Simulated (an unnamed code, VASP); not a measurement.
# CoSi2 in two plane-wave programs, part 2 of 2

One calculation is typed for both programs; each brings its own data sets. How far apart do they land? The cell is taken from a series of runs on this material, whose earlier steps may have relaxed, scaled, displaced or heated it; both programs get it as it stands.

VASP 6.6.1 and the unnamed code.

So far: The structure; the unnamed code: zone-centre phonons, PBEsol.

**3. VASP: zone-centre phonons, PBEsol**

Level of this step: PBEsol, no spin polarisation; plane waves and PAW (Si, Co) (VASP).

The same cell, functional, mesh and smearing now go to VASP, with its own data sets.

Lines of VASP's logs that name or quote its potential files are left out.

Contents of INCAR:

```
SYSTEM = CoSi2
PREC = Accurate
ENCUT = 600
EDIFF = 1E-08
NELM = 120
ISMEAR = 1
SIGMA = 0.2
LREAL = .FALSE.
ALGO = Normal
GGA = PS
NBANDS = 14
LASPH = .TRUE.
LORBIT = 11
LWAVE = .FALSE.
LCHARG = .FALSE.
ISIF = 2
IBRION = 8
GGA_COMPAT = .FALSE.
KPAR = 2
```

Contents of POSCAR:

```
CoSi2
1.0
    0.0000000000      2.6971908370      2.5500240221
    2.6971908370      0.0000000000      2.5500240221
    2.6971908370      2.6971908370      0.0000000000
Si Co
2 1
Direct
    0.2500000000      0.2500000000      0.2500000000
    0.7500000000      0.7500000000      0.7500000000
    0.0000000000      0.0000000000      0.0000000000
```

Contents of KPOINTS:

```
Automatic mesh
0
Gamma
16 16 16
0 0 0
```

Potentials, in the order of the species: Si and Co (PBE family, release 64).

On the command line:

```console
mpirun -np 2 vasp_std
```

Numbers of over 12 decimals in the logs are rounded to 6 here.

Output:

```text
[banner, memory and clock lines left out]
running    2 mpi-ranks, on    1 nodes
 distrk:  each k-point on    1 cores,    2 groups
 distr:  one band on    1 cores,    1 groups

 POSCAR found type information on POSCAR SiCo
 POSCAR found :  2 types and       3 ions
|                                                                             |
|               ----> ADVICE to this user running VASP <----                  |
|                                                                             |
|     You enforced a specific xc type in the INCAR file but a different       |
|     [... a line on the potential file left out ...]
|     I HOPE YOU KNOW WHAT YOU ARE DOING!                                     |
|                                                                             |

 LDA part: xc-table for (Slater+PW92), standard interpolation
 POSCAR, INCAR and KPOINTS ok, starting setup
 FFT: planning ... GRIDC
 FFT: planning ... GRID_SOFT
 FFT: planning ... GRID
 WAVECAR not read
 entering main loop
       N       E                     dE             d eps       ncg     rms          rms(c)
DAV:   1     0.706552883570E+02    0.70655E+02   -0.76846E+03  9772   0.131E+03
DAV:   2    -0.184294158431E+02   -0.89085E+02   -0.81133E+02 10222   0.242E+02
DAV:   3    -0.225121914047E+02   -0.40828E+01   -0.39725E+01 12846   0.583E+01
DAV:   4    -0.225939496597E+02   -0.81758E-01   -0.81657E-01 11546   0.768E+00
DAV:   5    -0.225964058197E+02   -0.24562E-02   -0.24559E-02 13176   0.143E+00    0.156E+01
DAV:   6    -0.261710158720E+02   -0.35746E+01   -0.32546E+01 11156   0.123E+02    0.177E+01
DAV:   7    -0.209862492837E+02    0.51848E+01   -0.14189E+01 12432   0.966E+01    0.362E+00
DAV:   8    -0.209900846657E+02   -0.38354E-02   -0.97031E-01 11802   0.718E+00    0.194E+00
DAV:   9    -0.209511697625E+02    0.38915E-01   -0.98107E-02 12186   0.632E+00    0.465E-01
DAV:  10    -0.209507053223E+02    0.46444E-03   -0.68947E-03 14572   0.119E+00    0.103E-01
DAV:  11    -0.209505744952E+02    0.13083E-03   -0.55927E-04 14524   0.448E-01    0.415E-02
DAV:  12    -0.209505836184E+02   -0.91232E-05   -0.31089E-05 11614   0.461E-02    0.206E-02
DAV:  13    -0.209505822885E+02    0.13300E-05   -0.29235E-06 14588   0.240E-02    0.588E-03
DAV:  14    -0.209505822827E+02    0.58126E-08   -0.80976E-07 15146   0.124E-02    0.264E-03
DAV:  15    -0.209505823515E+02   -0.68837E-07   -0.11172E-07 15200   0.594E-03    0.813E-04
DAV:  16    -0.209505823736E+02   -0.22062E-07   -0.11891E-08  7154   0.159E-03    0.239E-04
DAV:  17    -0.209505823716E+02    0.20009E-08   -0.47037E-09  6230   0.713E-04
   1 F= -.20950582E+02 E0= -.20950769E+02  d E =0.559137E-03
 Linear response reoptimize wavefunctions to high precision
DAV:   1    -0.209505823731E+02   -0.15707E-08   -0.93129E-10  7692   0.453E-04
DAV:   2    -0.209505823732E+02   -0.46157E-10   -0.22364E-10  5906   0.134E-04
 Linear response DOF=           4
 Linear response progress:
  Degree of freedom:   1/  4
       N       E                     dE             d eps       ncg     rms          rms(c)
RMM:   1    -0.207564521635E-01   -0.20756E-01    0.24282E-02 76352   0.132E+00
RMM:   2    -0.178952030130E-01    0.28612E-02   -0.85542E-04 43318   0.593E-01    0.999E-02
RMM:   3    -0.181191855010E-01   -0.22398E-03   -0.53832E-04 51021   0.180E-01    0.535E-02
RMM:   4    -0.183289261697E-01   -0.20974E-03   -0.91522E-05 47522   0.752E-02    0.861E-03
RMM:   5    -0.183169103978E-01    0.12016E-04   -0.81722E-06 53104   0.224E-02    0.560E-03
RMM:   6    -0.182910132473E-01    0.25897E-04   -0.16473E-06 52473   0.986E-03    0.164E-03
RMM:   7    -0.182994403803E-01   -0.84271E-05   -0.16467E-07 47417   0.472E-03    0.862E-04
RMM:   8    -0.183048653825E-01   -0.54250E-05   -0.16601E-07 51750   0.253E-03    0.426E-04
RMM:   9    -0.183036402718E-01    0.12251E-05   -0.43488E-08 54507   0.738E-04    0.953E-05
RMM:  10    -0.183037442297E-01   -0.10396E-06   -0.38899E-08 56272   0.225E-04    0.247E-05
RMM:  11    -0.183037321277E-01    0.12102E-07   -0.14028E-08 55922   0.767E-05    0.132E-05
RMM:  12    -0.183037226158E-01    0.95119E-08   -0.23646E-08 59152   0.314E-05    0.366E-06
 first order change of Fermi-energy  -0.22210E-04
 force on displaced ion       1 direction 1 :  -8.714   0.000   0.000
 Linear response progress:
  Degree of freedom:   2/  4
       N       E                     dE             d eps       ncg     rms          rms(c)
RMM:   1    -0.203785104819E-01   -0.20379E-01    0.38958E-02 43325   0.132E+00
RMM:   2    -0.181474919341E-01    0.22310E-02   -0.94273E-04 24530   0.570E-01    0.112E-01
RMM:   3    -0.183551783655E-01   -0.20769E-03   -0.52752E-04 28576   0.176E-01    0.576E-02
RMM:   4    -0.185811952009E-01   -0.22602E-03   -0.10065E-04 27144   0.753E-02    0.966E-03
RMM:   5    -0.185693157222E-01    0.11879E-04   -0.87734E-06 29841   0.227E-02    0.554E-03
RMM:   6    -0.185555985647E-01    0.13717E-04   -0.98145E-07 25563   0.138E-02    0.481E-03
RMM:   7    -0.185558206075E-01   -0.22204E-06   -0.77259E-07 23905   0.943E-03    0.730E-04
RMM:   8    -0.185633426832E-01   -0.75221E-05   -0.14982E-07 29555   0.260E-03    0.504E-04
RMM:   9    -0.185619415265E-01    0.14012E-05    0.24041E-09 29898   0.948E-04    0.121E-04
RMM:  10    -0.185616208904E-01    0.32064E-06   -0.80858E-09 31646   0.388E-04    0.496E-05
RMM:  11    -0.185617275801E-01   -0.10669E-06    0.29289E-09 29860   0.129E-04    0.147E-05
RMM:  12    -0.185617165220E-01    0.11058E-07    0.74673E-10 33131   0.438E-05    0.980E-06
RMM:  13    -0.185617143297E-01    0.21923E-08    0.14497E-09 28615   0.222E-05    0.123E-06
 first order change of Fermi-energy  -0.15239E-03
 force on displaced ion       1 direction 3 :   0.000   0.000 -11.638
 Linear response progress:
  Degree of freedom:   3/  4
       N       E                     dE             d eps       ncg     rms          rms(c)
RMM:   1    -0.176167754805E+00   -0.17617E+00   -0.13434E-01 28308   0.269E+00
RMM:   2    -0.172343523185E+00    0.38242E-02   -0.30788E-03 24659   0.748E-01    0.195E-01
RMM:   3    -0.172268731592E+00    0.74792E-04   -0.60260E-04 27118   0.185E-01    0.114E-01
RMM:   4    -0.172863392659E+00   -0.59466E-03   -0.35852E-04 28889   0.133E-01    0.101E-02
RMM:   5    -0.172843117695E+00    0.20275E-04   -0.17151E-05 29111   0.355E-02    0.514E-03
RMM:   6    -0.172836695274E+00    0.64224E-05   -0.12887E-06 27403   0.116E-02    0.426E-03
RMM:   7    -0.172821116868E+00    0.15578E-04   -0.40770E-07 26180   0.775E-03    0.101E-03
RMM:   8    -0.172810429695E+00    0.10687E-04   -0.10276E-07 30049   0.227E-03    0.451E-04
RMM:   9    -0.172805579300E+00    0.48504E-05   -0.10291E-08 27869   0.982E-04    0.133E-04
RMM:  10    -0.172805640963E+00   -0.61662E-07   -0.13448E-09 29216   0.330E-04    0.381E-05
RMM:  11    -0.172805689508E+00   -0.48546E-07   -0.25461E-10 30659   0.137E-04    0.168E-05
RMM:  12    -0.172805573451E+00    0.11606E-06    0.30167E-10 31364   0.515E-05    0.432E-06
RMM:  13    -0.172805545174E+00    0.28277E-07    0.40275E-10 33563   0.242E-05    0.162E-06
RMM:  14    -0.172805546481E+00   -0.13073E-08    0.87821E-10 29768   0.202E-05    0.645E-07
 first order change of Fermi-energy   0.21540E-03
 force on displaced ion       3 direction 1 : -13.043   0.000   0.000
 Linear response progress:
  Degree of freedom:   4/  4
       N       E                     dE             d eps       ncg     rms          rms(c)
RMM:   1    -0.175677787596E+00   -0.17568E+00   -0.12962E-01 15961   0.267E+00
RMM:   2    -0.172585873611E+00    0.30919E-02   -0.28899E-03 13932   0.715E-01    0.194E-01
RMM:   3    -0.172522674939E+00    0.63199E-04   -0.51800E-04 15334   0.173E-01    0.114E-01
RMM:   4    -0.173173891777E+00   -0.65122E-03   -0.36991E-04 16156   0.137E-01    0.829E-03
RMM:   5    -0.173133633181E+00    0.40259E-04   -0.13991E-05 16316   0.333E-02    0.495E-03
RMM:   6    -0.173108441430E+00    0.25192E-04   -0.11371E-06 16642   0.809E-03    0.150E-03
RMM:   7    -0.173091916803E+00    0.16525E-04   -0.90520E-08 16100   0.282E-03    0.737E-04
RMM:   8    -0.173089676493E+00    0.22403E-05   -0.15930E-08 14477   0.141E-03    0.328E-04
RMM:   9    -0.173086589800E+00    0.30867E-05   -0.47540E-09 16327   0.520E-04    0.574E-05
RMM:  10    -0.173086033655E+00    0.55614E-06   -0.80257E-10 16706   0.172E-04    0.238E-05
RMM:  11    -0.173086049333E+00   -0.15678E-07   -0.77066E-10 17002   0.770E-05    0.471E-06
RMM:  12    -0.173086067716E+00   -0.18383E-07   -0.65363E-10 17627   0.330E-05    0.286E-06
RMM:  13    -0.173086047235E+00    0.20481E-07   -0.70333E-10 17910   0.208E-05    0.565E-07
RMM:  14    -0.173086051041E+00   -0.38057E-08   -0.66580E-10 15785   0.159E-05    0.172E-07
 first order change of Fermi-energy   0.33506E-04
 force on displaced ion       3 direction 3 :   0.000   0.000 -13.139
 Linear response finished
```

Parts of OUTCAR (step 3):

```text
ion  position               nearest neighbor table
   1  0.250  0.250  0.250-   3 2.29   3 2.29   3 2.29   3 2.29   2 2.55   2 2.55   2 2.70   2 2.70
                             2 2.70   2 2.70
   2  0.750  0.750  0.750-   3 2.29   3 2.29   3 2.29   3 2.29   1 2.55   1 2.55   1 2.70   1 2.70
                             1 2.70   1 2.70
   3  0.000  0.000  0.000-   2 2.29   2 2.29   2 2.29   1 2.29   2 2.29   1 2.29   1 2.29   1 2.29

  LATTYP: Found a body centered tetragonal cell.
 ALAT       =     3.8144038620
 C/A-ratio  =     1.3370498324

 Subroutine GETGRP returns: Found 16 space group operations
 (whereof 16 operations were pure point group operations)

The static configuration has the point symmetry D_4h.

 Found    349 irreducible k-points:

   k-points           NKPTS =    349   k-points in BZ     NKDIM =    349   number of bands    NBANDS=     14

   dimension x,y,z NGX =    30 NGY =   30 NGZ =   30
   dimension x,y,z NGXF=    60 NGYF=   60 NGZF=   60

   ENCUT  =  600.0 eV  44.10 Ry    6.64 a.u.   7.41  7.41  7.62*2*pi/ulx,y,z

   NELECT =      17.0000    total number of electrons

 k-points in reciprocal lattice and weights: Automatic mesh
   0.00000000  0.00000000  0.00000000       0.000
   0.06250000  0.00000000  0.00000000       0.002
   0.12500000  0.00000000  0.00000000       0.002
   0.18750000 -0.00000000  0.00000000       0.002
   0.25000000  0.00000000  0.00000000       0.002
   0.31250000  0.00000000  0.00000000       0.002
   0.37500000 -0.00000000  0.00000000       0.002
   0.43750000  0.00000000  0.00000000       0.002
   0.50000000  0.00000000  0.00000000       0.001
[...]
-0.31250000  0.18750000  0.50000000       0.001
  -0.25000000  0.25000000  0.50000000       0.000

 average (electrostatic) potential at core
       1 -78.6817       2 -78.6817       3 -77.6614

  Total        0.0063353      0.0063353      1.5986965      0.0000000     -0.0000000      0.0000000
  in kB        0.2735757      0.2735757     69.0365336      0.0000000     -0.0000000      0.0000000
  external PRESSURE =      23.1945616 kB  Pullay stress =       0.0000000 kB

  energy-cutoff  :      600.00
  volume of cell :       37.10
      direct lattice vectors                 reciprocal lattice vectors
     0.000000000  2.697190837  2.550024022    -0.185378058  0.185378058  0.196076584
     2.697190837  0.000000000  2.550024022     0.185378058 -0.185378058  0.196076584
     2.697190837  2.697190837  0.000000000     0.185378058  0.185378058 -0.196076584

 POSITION                                       TOTAL-FORCE (eV/Angst)
 -----------------------------------------------------------------------------------
      1.34860      1.34860      1.27501         0.000000      0.000000      0.000000
      4.04579      4.04579      3.82504        -0.000000     -0.000000     -0.000000
      0.00000      0.00000      0.00000        -0.000000      0.000000     -0.000000
 -----------------------------------------------------------------------------------
    total drift:                                0.000000     -0.000000     -0.000000

 Eigenvectors and eigenvalues of the dynamical matrix
 ----------------------------------------------------

   1 f  =   12.057423 THz    75.759026 2PiTHz  402.192355 cm-1    49.865474 meV
             X         Y         Z           dx          dy          dz
      1.348595  1.348595  1.275012    -0.000000    0.000000    0.707107
      4.045786  4.045786  3.825036     0.000000    0.000000   -0.707107
      0.000000  0.000000  0.000000     0.000000   -0.000000    0.000000

   2 f  =   10.567065 THz    66.394826 2PiTHz  352.479340 cm-1    43.701849 meV
             X         Y         Z           dx          dy          dz
      1.348595  1.348595  1.275012    -0.000000   -0.000000    0.505981
      4.045786  4.045786  3.825036    -0.000000   -0.000000    0.505981
      0.000000  0.000000  0.000000    -0.000000   -0.000000   -0.698546

   3 f  =   10.528707 THz    66.153818 2PiTHz  351.199866 cm-1    43.543214 meV
             X         Y         Z           dx          dy          dz
      1.348595  1.348595  1.275012     0.506000    0.000000    0.000000
      4.045786  4.045786  3.825036     0.506000   -0.000000   -0.000000
      0.000000  0.000000  0.000000    -0.698519   -0.000000    0.000000

   4 f  =   10.528707 THz    66.153818 2PiTHz  351.199866 cm-1    43.543214 meV
             X         Y         Z           dx          dy          dz
      1.348595  1.348595  1.275012    -0.000000   -0.506000   -0.000000
      4.045786  4.045786  3.825036    -0.000000   -0.506000   -0.000000
      0.000000  0.000000  0.000000     0.000000    0.698519    0.000000

   5 f  =    9.741444 THz    61.207299 2PiTHz  324.939603 cm-1    40.287358 meV
             X         Y         Z           dx          dy          dz
      1.348595  1.348595  1.275012    -0.585667   -0.396225   -0.000000
      4.045786  4.045786  3.825036     0.585667    0.396225    0.000000
      0.000000  0.000000  0.000000     0.000000    0.000000    0.000000

   6 f  =    9.741444 THz    61.207299 2PiTHz  324.939603 cm-1    40.287358 meV
             X         Y         Z           dx          dy          dz
      1.348595  1.348595  1.275012    -0.396225    0.585667   -0.000000
      4.045786  4.045786  3.825036     0.396225   -0.585667    0.000000
      0.000000  0.000000  0.000000     0.000000    0.000000    0.000000

   7 f/i=    0.000327 THz     0.002056 2PiTHz    0.010914 cm-1     0.001353 meV
             X         Y         Z           dx          dy          dz
      1.348595  1.348595  1.275012    -0.000000   -0.000000    0.493947
      4.045786  4.045786  3.825036    -0.000000   -0.000000    0.493947
      0.000000  0.000000  0.000000    -0.000000   -0.000000    0.715565

   8 f/i=    0.000725 THz     0.004556 2PiTHz    0.024187 cm-1     0.002999 meV
             X         Y         Z           dx          dy          dz
      1.348595  1.348595  1.275012     0.440668    0.223106    0.000000
      4.045786  4.045786  3.825036     0.440668    0.223106    0.000000
      0.000000  0.000000  0.000000     0.638430    0.323231    0.000000

   9 f/i=    0.000725 THz     0.004556 2PiTHz    0.024187 cm-1     0.002999 meV
             X         Y         Z           dx          dy          dz
      1.348595  1.348595  1.275012    -0.223106    0.440668    0.000000
      4.045786  4.045786  3.825036    -0.223106    0.440668    0.000000
      0.000000  0.000000  0.000000    -0.323231    0.638430    0.000000

 ELASTIC MODULI CONTR FROM IONIC RELAXATION (kBar)
 Direction    XX          YY          ZZ          XY          YZ          ZX
 --------------------------------------------------------------------------------
 XX           0.0000      0.0000      0.0000      0.0000      0.0000      0.0000
 YY           0.0000      0.0000      0.0000      0.0000      0.0000      0.0000
 ZZ           0.0000      0.0000      0.0000      0.0000      0.0000      0.0000
 XY           0.0000      0.0000      0.0000   -430.4567      0.0000     -0.0000
 YZ           0.0000      0.0000      0.0000      0.0000   -772.5108     -0.0000
 ZX           0.0000      0.0000      0.0000     -0.0000     -0.0000   -773.8610
 --------------------------------------------------------------------------------
```

This run has no spin polarisation, so a moment on Co, if there is one, isn't seen. Its electron count is odd, so without a moment it is a metal by construction.

**4. Comparison**

Known differences besides the potentials themselves: the data sets hold 25 valence electrons in the unnamed code (on its PAW soft_1 files) and 17 in VASP; the cutoff is 420 eV in the unnamed code and 600 eV in VASP; the unnamed code makes its cores anew for this functional, VASP keeps those of its PBE data sets. Total energies have different zeros and are not compared.

The two programs side by side:

| quantity | unnamed code | VASP | difference |
| --- | --- | --- | --- |
| optical mode 1 to 2 (cm⁻¹) | 324.2 | 324.9 | -0.21 % |
| optical mode 3 to 4 (cm⁻¹) | 348.8 | 351.2 | -0.68 % |
| optical mode 5 (cm⁻¹) | 350.8 | 352.5 | -0.49 % |
| optical mode 6 (cm⁻¹) | 400.9 | 402.2 | -0.32 % |

Modes are paired by rising frequency, not by their patterns, so a pair may set unlike modes beside each other; they are those without the splitting of longitudinal modes.

**5. Summary of results**

| Property | Result |
| --- | --- |
| r.m.s. difference of the optical zone-centre modes, each program's sorted by frequency (zone-centre phonons, PBEsol) | 1.7 cm⁻¹ |
| difference in optical mode 3 to 4 (zone-centre phonons, PBEsol) | -0.7 % |

What this shows: The r.m.s. difference of the optical zone-centre modes, each program's sorted by frequency is 1.7 cm⁻¹ (zone-centre phonons, PBEsol). The data sets hold unlike numbers of valence electrons (25 in the unnamed code and 17 in VASP), so part of the differences may come from the potentials. Among the rows given in per cent, the largest difference of the zone-centre phonons, PBEsol pair is in optical mode 3 to 4, -0.7 %. Such differences can come from data sets, numerical settings and the points named under the comparisons, not from the functional's error against experiment.

[Lines on the potential files, build, host, timing and source positions are cut from VASP's logs without a mark.]

[Logs are printed without paths, hosts, clocks, repeated set-up lines and the standing remarks that a program may print on its own settings, such as how far it seeks lower states.]

[Hosts, paths, dates, database ids (printed as entryN), source tags and the programs' standing remarks are cut or masked in the printed files.]

[VASP runs that did not converge can be left out without a line of their own.]
